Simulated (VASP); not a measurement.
# MgO (Fm-3m) in VASP: single point with PBE0

Aim: the single point of MgO with PBE0.

All numbers are computed with VASP 6.6.1; they aren't measurements. Logs are shortened: lines on timing, memory, paths and dates and some standing lists are left out, and cuts for length are marked.

## (1) The cell of the first run

Symmetry: Fm-3m, No. 225, cubic system. The conventional cell has a = 4.217 Å, b = 4.217 Å, c = 4.217 Å, α = 90.00°, β = 90.00°, γ = 90.00°. Within 2.8 Å of Mg (site symmetry m-3m) lie 6 O at 2.11 Å. O (site symmetry m-3m) has 6 Mg at 2.11 Å within 2.8 Å.

## (2) Single point, PBE0

Contents of POSCAR:

```
MgO
1.0
    0.0000000000      2.1085000000      2.1085000000
    2.1085000000      0.0000000000      2.1085000000
    2.1085000000      2.1085000000      0.0000000000
Mg O
1 1
Direct
    0.0000000000      0.0000000000      0.0000000000
    0.5000000000      0.5000000000      0.5000000000
```

Contents of INCAR.step1:

```
SYSTEM = MgO
PREC     = Accurate       ! precision mode
ENCUT    = 520            ! plane-wave cutoff, eV
EDIFF    = 1E-5           ! SCF threshold, eV
ISMEAR   = 0              ! smearing method
SIGMA    = 0.01           ! smearing width, eV
LREAL    = .False.        ! projectors in reciprocal space
LASPH    = .True.         ! aspherical terms in the spheres
NELM     = 60             ! most SCF steps
ALGO     = Normal         ! electronic algorithm
ISIF     = 2              ! what is computed and relaxed
LWAVE    = .True.         ! write WAVECAR
LCHARG   = .False.        ! write CHGCAR
GGA      = PE             ! functional
NBANDS   = 11             ! bands
LUSENCCL = .False.
```

Contents of INCAR.step2:

```
SYSTEM = MgO
PREC     = Accurate       ! precision mode
ENCUT    = 520            ! plane-wave cutoff, eV
EDIFF    = 1E-6           ! SCF threshold, eV
ISMEAR   = 0              ! smearing method
SIGMA    = 0.01           ! smearing width, eV
LREAL    = .False.        ! projectors in reciprocal space
LASPH    = .True.         ! aspherical terms in the spheres
NELM     = 60             ! most SCF steps
ALGO     = Normal         ! electronic algorithm
ISIF     = 2              ! what is computed and relaxed
LWAVE    = .False.        ! write WAVECAR
LCHARG   = .False.        ! write CHGCAR
GGA      = PE             ! functional
LHFCALC  = .True.         ! exact exchange
AEXX     = 0.25           ! exact-exchange fraction
PRECFOCK = Normal       
ISTART   = 1            
NBANDS   = 11             ! bands
LUSENCCL = .False.
```

Contents of KPOINTS:

```
Automatic mesh
0
Gamma
  8 8 8
  0 0 0
```

Potentials or basis: VASP PAW PBE potentials, release 64 (Mg, O).

Command:

```sh
cat potpaw_PBE.64/Mg/POTCAR potpaw_PBE.64/O/POTCAR > POTCAR
cp INCAR.step1 INCAR
mpirun -np 1 vasp_std > vasp.out
cp INCAR.step2 INCAR
mpirun -np 1 vasp_std > vasp.out
```

OUTCAR:

```text
SYSTEM = MgO
   PREC = Accurate
   ENCUT = 520
   EDIFF = 1E-6
   ISMEAR = 0
   LREAL = .False.
   LASPH = .True.
   NELM = 60
   ISIF = 2
   GGA = PE
   LHFCALC = .True.
   AEXX = 0.25
   PRECFOCK = Normal
   ISTART = 1

 ion  position               nearest neighbor table
   1  0.000  0.000  0.000-   2 2.11   2 2.11   2 2.11   2 2.11   2 2.11   2 2.11
   2  0.500  0.500  0.500-   1 2.11   1 2.11   1 2.11   1 2.11   1 2.11   1 2.11

  LATTYP: Found a face centered cubic cell.
 ALAT       =     4.2170000000

  Lattice vectors:

 A1 = (   0.0000000000,   2.1085000000,   2.1085000000)
 A2 = (   2.1085000000,   0.0000000000,   2.1085000000)
 A3 = (   2.1085000000,   2.1085000000,   0.0000000000)

Analysis of symmetry for initial positions (statically):
=====================================================================
 Subroutine PRICEL returns:
 Original cell was already a primitive cell.

 Routine SETGRP: Setting up the symmetry group for a
 face centered cubic supercell.

 Subroutine GETGRP returns: Found 48 space group operations
 (whereof 48 operations were pure point group operations)
 out of a pool of 48 trial point group operations.

The static configuration has the point symmetry O_h .

Analysis of symmetry for dynamics (positions and initial velocities):
=====================================================================
 Subroutine PRICEL returns:
 Original cell was already a primitive cell.

 Routine SETGRP: Setting up the symmetry group for a
 face centered cubic supercell.

 Subroutine GETGRP returns: Found 48 space group operations
 (whereof 48 operations were pure point group operations)
 out of a pool of 48 trial point group operations.

The dynamic configuration has the point symmetry O_h .

 Subroutine INISYM returns: Found 48 space group operations
 (whereof 48 operations are pure point group operations),
 and found     1 'primitive' translations

----------------------------------------------------------------------------------------

                                     Primitive cell

  volume of cell :      18.7478

  direct lattice vectors                    reciprocal lattice vectors
     0.000000000  2.108500000  2.108500000    -0.237135404  0.237135404  0.237135404
     2.108500000  0.000000000  2.108500000     0.237135404 -0.237135404  0.237135404
     2.108500000  2.108500000  0.000000000     0.237135404  0.237135404 -0.237135404

  length of vectors
     2.981869296  2.981869296  2.981869296     0.410730569  0.410730569  0.410730569

  position of ions in fractional coordinates (direct lattice)
     0.000000000  0.000000000  0.000000000
     0.500000000  0.500000000  0.500000000

  ion indices of the primitive-cell ions
   primitive index   ion index
                 1           1
                 2           2

----------------------------------------------------------------------------------------

 KPOINTS: Automatic mesh

Automatic generation of k-mesh.
 Grid dimensions read from file:
 generate k-points for:    8    8    8

 Generating k-lattice:

  Cartesian coordinates                     Fractional coordinates (reciprocal lattice)
    -0.029641926  0.029641926  0.029641926     0.125000000  0.000000000  0.000000000
     0.029641926 -0.029641926  0.029641926     0.000000000  0.125000000  0.000000000
     0.029641926  0.029641926 -0.029641926     0.000000000  0.000000000  0.125000000

  Length of vectors
     0.051341321  0.051341321  0.051341321

  Shift w.r.t. Gamma in fractional coordinates (k-lattice)
     0.000000000  0.000000000  0.000000000

 Subroutine IBZKPT returns following result:
 ===========================================

 Found     29 irreducible k-points:

 Following reciprocal coordinates:
            Coordinates               Weight
  0.000000  0.000000  0.000000      1.000000
  0.125000  0.000000  0.000000      8.000000
  0.250000  0.000000  0.000000      8.000000
  0.375000  0.000000  0.000000      8.000000
  0.500000  0.000000  0.000000      4.000000
  0.125000  0.125000  0.000000      6.000000
[... 16 lines left out ...]
  0.500000  0.250000  0.125000     48.000000
 -0.375000  0.250000  0.125000     24.000000
 [... further k-points ...]
   k-points           NKPTS =     29   k-points in BZ     NKDIM =    512   number of bands    NBANDS=     11
   number of dos      NEDOS =    301   number of ions     NIONS =      2
   total plane-waves  NPLWV =  13824
   dimension x,y,z NGX =    24 NGY =   24 NGZ =   24
   dimension x,y,z NGXF=    48 NGYF=   48 NGZF=   48
   ions per type =               1   1
   NGX,Y,Z   is equivalent  to a cutoff of  13.38, 13.38, 13.38 a.u.
   NGXF,Y,Z  is equivalent  to a cutoff of  26.76, 26.76, 26.76 a.u.
 SYSTEM =  MgO
   PREC   = accura    normal or accurate (medium, high low for compatibility)
   ISTART =      1    job   : 0-new  1-cont  2-samecut
   ICHARG =      0    charge: 1-file 2-atom 10-const
   ISPIN  =      1    spin polarized calculation?
   LNONCOLLINEAR =      F non collinear calculations
   LSORBIT =      F    spin-orbit coupling
   LASPH  =      T    aspherical Exc in radial PAW
   ENCUT  =  520.0 eV  38.22 Ry    6.18 a.u.   5.54  5.54  5.54*2*pi/ulx,y,z
   NELM   =     60;   NELMIN=  2; NELMDL=  0     # of ELM steps
   EDIFF  = 0.1E-05   stopping-criterion for ELM
   LREAL  =      F    real-space projection
   EDIFFG = 0.1E-04   stopping-criterion for IOM
   NSW    =      0    number of steps for IOM
   IBRION =     -1    ionic relax: 0-MD 1-quasi-New 2-CG
   NFREE  =      0    steps in history (QN), initial steepest desc. (CG)
   ISIF   =      2    stress and relaxation
   ISYM   =      3    0-nonsym 1-usesym 2-fastsym
   POTIM  = 0.5000    time-step for ionic-motion
   TEBEG  =    0.0;   TEEND  =   0.0 temperature during run
   PSTRESS=    0.0 pullay stress
   NELECT =       8.0000    total number of electrons
   NUPDOWN=      -1.0000    fix difference up-down
   EMIN   =  10.00;   EMAX   =-10.00  energy-range for DOS
   EFERMI =   0.00;   METHOD = LEGACY
   ISMEAR =     0;   SIGMA  =   0.01  broadening in eV -4-tet -1-fermi 0-gaus
   EFERMI_NEDOS =   21; number of points for ismear=-14 and -15
   IALGO  =     38    algorithm
   IMIX   =      1    mixing-type and parameters
     AMIX     =   0.40;   BMIX     =  1.00
     AMIX_MAG =   1.60;   BMIX_MAG =  1.00
  volume/ion in A,a.u.               =       9.37        63.26
  Fermi-wavevector in a.u.,A,eV,Ry     =   1.232503  2.329092 20.668107  1.519063
  Thomas-Fermi vector in A             =   2.367270
   LORBIT       =      0    0 simple, 1 ext, 2 COOP (PROOUT), +10 PAW based schemes
   GGA     = PE    functional components
   LHFCALC =     T    Hartree Fock is set to
   PRECFOCK=normal    Normal, Fast or Accurate (Low or Medium for compatibility)
   ENCUT4O =  -1.0   cutoff for four orbital integrals eV
   NKREDX  =     1    reduce k-point grid by
   NKREDY  =     1    reduce k-point grid by
   NKREDZ  =     1    reduce k-point grid by
   AEXX    =    0.2500 exact exchange contribution
   HFSCREEN=    0.0000 screening length (either q_TF or 0.3 A-1)
   HFSCREENC=   0.0000 screening length for correlation (either q_TF or 0.3 A-1)
   ENCUTFOCK=  -1.0 apply spherical cutoff to Coloumb kernel
   IVDW    =     0    specifies the selected vdW correction
   LEPSILON=     F    determine dielectric tensor
   LRPA    =     F    only Hartree local field effects (RPA)
 non-spin polarized calculation
 Gauss-broadening in eV      SIGMA  =   0.01
  energy-cutoff  :      520.00
  volume of cell :       18.75
 maximum number of plane-waves:       531
 NGX is ok and might be reduce to    24
  NGX = 18; NGY = 18; NGZ = 18

 number of electron       8.0000005 magnetization

 Free energy of the ion-electron system (eV)
  ---------------------------------------------------
  ext. energy  EPLUGINS =         0.00000000
  ---------------------------------------------------
  free energy    TOTEN  =       -14.78635050 eV

  energy without entropy =      -14.78635050  energy(sigma->0) =      -14.78635050

 E-fermi :   1.6321     XC(G=0):  -8.6822

 val. band max:        1.5205240336   @ k =   0.0000   0.0000   0.0000
 cond. band min:       8.6681248069   @ k =   0.0000   0.0000   0.0000
 fundamental gap:      7.1476007733
 Fermi energy:         1.6321383061

 k-point     1 :       0.0000    0.0000    0.0000
  band No.  band energies     occupation
      1     -17.3082      2.00000
      2       1.5205      2.00000
      3       1.5205      2.00000
      4       1.5205      2.00000
      5       8.6681      0.00000
      6      20.0345      0.00000
      7      20.0345      0.00000
      8      20.0345      0.00000
      9      23.9198      0.00000
     10      25.8968      0.00000
     11      25.8968      0.00000

 k-point     2 :       0.1250    0.0000    0.0000
  band No.  band energies     occupation
      1     -17.1371      2.00000
      2       0.5371      2.00000
      3       1.4072      2.00000
      4       1.4072      2.00000
      5       9.6094      0.00000
      6      18.3213      0.00000
      7      20.4138      0.00000
      8      20.4138      0.00000
      9      24.9194      0.00000
     10      24.9194      0.00000
     11      26.1964      0.00000

 k-point     3 :       0.2500    0.0000    0.0000
  band No.  band energies     occupation
      1     -16.6936      2.00000
      2      -1.2983      2.00000
      3       1.1467      2.00000
      4       1.1467      2.00000
      5      11.1436      0.00000
      6      16.8213      0.00000
      7      20.9392      0.00000
      8      20.9392      0.00000
      9      24.5368      0.00000
     10      24.5368      0.00000
     11      26.4374      0.00000
[... 267 lines left out ...]
 k-point    23 :       0.5000    0.2500    0.1250
  band No.  band energies     occupation
      1     -15.9831      2.00000
      2      -2.4445      2.00000
      3      -0.3375      2.00000
      4       0.5749      2.00000
      5      13.6716      0.00000
      6      15.9307      0.00000
      7      18.1960      0.00000
      8      21.5592      0.00000
      9      24.1222      0.00000
     10      26.9163      0.00000
     11      30.5016      0.00000

 k-point    24 :      -0.3750    0.2500    0.1250
  band No.  band energies     occupation
      1     -15.8088      2.00000
      2      -2.7656      2.00000
      3      -0.5574      2.00000
      4       0.4453      2.00000
      5      13.8124      0.00000
      6      16.6143      0.00000
      7      17.7485      0.00000
      8      21.2956      0.00000
      9      24.9433      0.00000
     10      26.6102      0.00000
     11      30.6332      0.00000

 [... further k-points ...]

------------------------ aborting loop because EDIFF is reached ----------------------------------------

  FORCE on cell =-STRESS in cart. coord.  units (eV):
  Direction    XX          YY          ZZ          XY          YZ          ZX
  --------------------------------------------------------------------------------------
  -------------------------------------------------------------------------------------
  Total       -0.2474207     -0.2474207     -0.2474207     -0.0000000      0.0000000      0.0000000
  in kB      -21.1444195    -21.1444195    -21.1444195     -0.0000000      0.0000000      0.0000000
  external PRESSURE =     -21.1444195 kB  Pullay stress =       0.0000000 kB

 VOLUME and BASIS-vectors are now :
 -----------------------------------------------------------------------------
  energy-cutoff  :      520.00
  volume of cell :       18.75
      direct lattice vectors                 reciprocal lattice vectors
     0.000000000  2.108500000  2.108500000    -0.237135404  0.237135404  0.237135404
     2.108500000  0.000000000  2.108500000     0.237135404 -0.237135404  0.237135404
     2.108500000  2.108500000  0.000000000     0.237135404  0.237135404 -0.237135404

 POSITION                                       TOTAL-FORCE (eV/Angst)
 -----------------------------------------------------------------------------------
      0.00000      0.00000      0.00000         0.000000      0.000000      0.000000
      2.10850      2.10850      2.10850         0.000000     -0.000000     -0.000000
 -----------------------------------------------------------------------------------
    total drift:                                0.000000      0.000000      0.000000

  FREE ENERGIE OF THE ION-ELECTRON SYSTEM (eV)
  ---------------------------------------------------
  free  energy   TOTEN  =       -14.7863504990 eV

  energy  without entropy=      -14.7863504990  energy(sigma->0) =      -14.78635050
```

Run time: 52 min. Hardware: 1 × NVIDIA H100 80GB with 1 thread of AMD EPYC 7R13 (Zen 3), shared host; peak memory 1.2 GiB.

What came out:

```
Free energy            : -14.7864 eV
Pressure               : -2.1 GPa
Band gap on the k mesh : 7.15 eV
```

Levels at points of the mesh, in eV from the valence-band top:
```tsv
k point	band 1	band 2	band 3	band 4	band 5	band 6	band 7	band 8	band 9
(0.00, 0.00, 0.00)	-18.83	0.00	0.00	0.00	7.15	18.51	18.51	18.51	22.40
(0.50, 0.00, 0.00)	-17.49	-4.94	-0.71	-0.71	10.40	15.60	19.07	19.07	23.76
(0.50, 0.50, 0.00)	-17.21	-4.40	-1.47	-1.47	11.60	12.59	16.10	22.10	22.10
```

Caveat: the PAW data sets were made with another functional, which shifts forces and pressure a little.
